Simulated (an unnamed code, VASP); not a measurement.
# Cross-check of HfO2 between VASP and the unnamed code, part 2 of 2

Aim: how closely do two programs agree when they are given the same cell, functional and k mesh? The cell is taken from a series of VASP runs on this material, whose earlier steps may have relaxed, scaled or displaced it; both programs get it as it stands. Valence electrons are named where the data sets of a main pair hold unlike numbers.

VASP 6.6.1 and the unnamed code.

So far. Step 3 (unnamed code: single point, PBE with D3(BJ)): The run ends at a pressure of 3.76 GPa.

## (7) the unnamed code: band structure, PBE with D3(BJ)

Level of this step: the unnamed code beside VASP: Kohn-Sham DFT, plane waves, PBE with D3(BJ) (unnamed code).

The same cell, functional, mesh and smearing now go to the unnamed code, which takes its cutoff from its data sets.

The cell is taken from a series of VASP runs on this material, whose earlier steps may have relaxed, scaled or displaced it; both programs get it as it stands.

input.yaml reads:

```yaml
crystal:
  lattice:
    - [0.0, 2.5242698519, 2.5242698519]
    - [2.5242698519, 0.0, 2.5242698519]
    - [2.5242698519, 2.5242698519, 0.0]
  atoms:
    - { symbol: Hf, position: [0.0, 0.0, 0.0] }
    - { symbol: O, position: [0.25, 0.25, 0.25] }
    - { symbol: O, position: [0.75, 0.75, 0.75] }
hamiltonian:
  xc: pbe
  pseudopotentials: { kind: paw }
  dispersion: d3bj
kpoints:
  mp_grid: { grid: [9, 9, 9] }
  band_path:
    path:
      - [0.0, 0.0, 0.0]
      - [0.16667, 0.0, 0.16667]
      - [0.33333, 0.0, 0.33333]
      - [0.5, 0.0, 0.5]
      - [0.5, 0.08333, 0.58333]
      - [0.5, 0.18333, 0.68333]
      - [0.5, 0.25, 0.75]
      - [0.45, 0.3, 0.75]
      - [0.40833, 0.34167, 0.75]
      - [0.35, 0.35, 0.7]
      - [0.225, 0.225, 0.45]
      - [0.075, 0.075, 0.15]
      - [0.03333, 0.03333, 0.03333]
      - [0.23333, 0.23333, 0.23333]
      - [0.4, 0.4, 0.4]
      - [0.51667, 0.46667, 0.51667]
      - [0.55833, 0.38333, 0.55833]
      - [0.60833, 0.28333, 0.60833]
      - [0.60833, 0.25, 0.64167]
      - [0.55833, 0.25, 0.69167]
      - [0.51667, 0.25, 0.73333]
      - [0.5, 0.3, 0.7]
      - [0.5, 0.38333, 0.61667]
      - [0.5, 0.48333, 0.51667]
      - [0.475, 0.475, 0.55]
      - [0.425, 0.425, 0.65]
      - [0.38333, 0.38333, 0.73333]
      - [0.59167, 0.18333, 0.59167]
      - [0.55, 0.1, 0.55]
      - [0.5, 0.0, 0.5]
    npoints: 1
scf:
  occupations: { method: gaussian, width: 0.05 }
  n_extra_bands: 7
output:
  forces: true
  stress: true
  eigenvalues: true
```

Run with:

```
$ dft run input.yaml --threads 2 --pin off --max-ram 4608MiB --backend cpu --events-out ev --progress --plain --runs-dir out
```

Numbers of over 12 decimals in the logs are rounded to 6 here.

The program printed:

```text
[...]
Crystal: 3 atoms, lattice volume = 32.169 Å³
Basis set: ecut = 420 eV, 609 PW (Γ), exchange–correlation on 48×48×48 points (8 copies of the dense FFT grid, shifted against one another)
Bands: 26, of which v1, the nominal top of the filled ones, is band 19 counted from 1 (18 counted from 0)
Symmetry: 48 space group operations
[...]
k-points: 35 of 729
[...]
k-point 0: bands = [... 15 lower, 10.8441, 15.6968, 15.6968, 15.6968, 20.2302, 20.2302, 22.2025, 26.9110, ... 3 higher]
  k-point 1: bands = [... 15 lower, 11.1999, 15.3221, 15.4588, 15.4588, 20.4720, 20.4720, 22.6998, 26.3191, ... 3 higher]
  k-point 2: bands = [... 15 lower, 12.0599, 14.5239, 14.9866, 14.9866, 20.8920, 20.8920, 23.4151, 25.6266, ... 3 higher]
  k-point 34: bands = [... 15 lower, 13.4265, 13.8522, 14.9369, 15.9592, 21.1011, 21.5411, 23.5127, 23.6879, ... 3 higher]
[key lines of the parts left out:]
SCF converged after 7 iterations
Free energy (F): -16862.116708 eV
Fermi energy:    18.233625 eV
P = ⅓ Tr σ = 3.7583 GPa (37.583 kbar)
```

It took 2.2 s on 2 threads of Arm Neoverse N1, shared host; peak memory 0.29 GiB; 3.9 s of CPU time.

## (8) Differences

What differs besides the data sets and the points named for the pairs above, as far as they apply: the data sets hold 38 valence electrons in the unnamed code (on its default PAW (the set named soft_2) files) and 22 in VASP. Total energies have different zeros and are not compared.

Both answers:

```csv
quantity,unnamed code,VASP,difference
pressure (GPa),3.76,-0.14,+3.90
pressure without the unnamed code's Pulay correction (GPa),2.84,-0.14,+2.98
gap over the path points (eV),3.817,3.836,-0.019
```

Levels at points of the path, from each program's valence-band top (eV; 4 filled, then empty):

```csv
k (reciprocal lattice),unnamed code,VASP
0.000 0.000 0.000,-5.48 -0.62 -0.62 -0.62 3.91 3.91 5.88,-5.42 -0.61 -0.61 -0.61 3.91 3.91 5.94
0.167 0.000 0.167,-4.32 -2.66 -0.61 -0.61 4.26 4.49 7.19,-4.30 -2.65 -0.59 -0.59 4.26 4.50 7.25
0.333 0.000 0.333,-4.28 -1.74 -0.99 -0.99 4.27 5.08 8.20,-4.25 -1.74 -0.94 -0.94 4.29 5.08 8.21
0.500 0.000 0.500,-3.50 -1.61 -1.61 0.00 3.82 5.57 6.75,-3.49 -1.55 -1.55 0.00 3.84 5.57 6.75
0.500 0.083 0.583,-3.39 -1.75 -1.58 -0.05 4.03 5.55 6.79,-3.38 -1.70 -1.52 -0.05 4.04 5.55 6.79
0.500 0.183 0.683,-2.99 -2.23 -1.49 -0.17 4.60 5.37 6.97,-2.97 -2.18 -1.43 -0.17 4.62 5.38 6.97
0.500 0.250 0.750,-2.62 -2.62 -1.46 -0.21 4.86 5.22 7.19,-2.58 -2.58 -1.41 -0.21 4.88 5.22 7.19
0.450 0.300 0.750,-2.94 -2.41 -1.42 -0.27 4.65 5.34 7.07,-2.91 -2.37 -1.37 -0.27 4.67 5.34 7.07
0.408 0.342 0.750,-3.25 -2.34 -1.38 -0.33 4.42 5.46 7.04,-3.23 -2.29 -1.33 -0.33 4.44 5.46 7.04
0.350 0.350 0.700,-3.34 -2.59 -1.31 -0.53 4.41 5.47 7.18,-3.32 -2.54 -1.25 -0.53 4.42 5.47 7.18
```

Among the levels compared at these points, filled levels agree within 61 meV and empty ones within 64 meV. The unnamed code's pressure holds a Pulay correction of 0.91 GPa; VASP's holds none.

## (9) Further runs

Further runs change the set-up of one program: the unnamed code's method, potentials or start, or VASP's data sets, cutoff or form of LDA. The table gives the unnamed code less VASP for each quantity, since a change that brings one quantity closer may part another.

```csv
run,pressure (GPa),gap over the path points (eV),pressure without the unnamed code's Pulay correction (GPa)
as above,3.9,-0.019,3.0
The unnamed code's all-electron LAPW method,3.9,-0.027,
The unnamed code's larger PAW set (cutoff 900 eV),4.0,-0.028,3.9
norm-conserving potentials (cutoff 1240 eV),3.9,-0.023,3.8
```

Wall times of the further runs, in the table's order: the unnamed code 31 s, the unnamed code 7.3 s and the unnamed code 11 s, on 2 threads of Arm Neoverse N1, shared host.

## (10) Outcome

- difference in pressure (single point, PBE with D3(BJ)): 3.9 GPa
- difference in pressure (band structure, PBE with D3(BJ)): 3.9 GPa

**Reading.** The difference in pressure is 3.9 GPa (band structure, PBE with D3(BJ)), beyond the 1 GPa picked in this series as the mark of a large difference. The data sets hold unlike numbers of valence electrons (38 in the unnamed code and 22 in VASP), so part of the differences may come from the potentials. Single point, PBE with D3(BJ), the unnamed code's all-electron LAPW method: the difference in gap on the k mesh goes from -0.018 to -0.026 eV. Single point, PBE with D3(BJ), the unnamed code's larger PAW set (cutoff 900 eV): the difference in gap on the k mesh goes from -0.018 to -0.027 eV; the difference in pressure without the unnamed code's Pulay correction goes from 3.0 to 3.9 GPa. Single point, PBE with D3(BJ), norm-conserving potentials (cutoff 1240 eV): the difference in pressure without the unnamed code's Pulay correction goes from 3.0 to 3.8 GPa. Band structure, PBE with D3(BJ), the unnamed code's all-electron LAPW method: the difference in gap over the path points goes from -0.019 to -0.027 eV. Band structure, PBE with D3(BJ), the unnamed code's larger PAW set (cutoff 900 eV): the difference in gap over the path points goes from -0.019 to -0.028 eV; the difference in pressure without the unnamed code's Pulay correction goes from 3.0 to 3.9 GPa. 3 further pairs of this series are not shown here. Such differences can come from data sets, numerical settings and the points named under the comparisons, not from the functional's error against experiment.

[Lines on the potential files, build, host, timing and source positions are cut from VASP's logs without a mark.]

[Logs are printed without paths, hosts, clocks, repeated set-up lines and the standing remarks that a program may print on its own settings, such as how far it seeks lower states.]

[Hosts, paths, dates, database ids (printed as entryN), source tags and the programs' standing remarks are cut or masked in the printed files.]

[VASP runs that did not converge can be left out without a line of their own.]
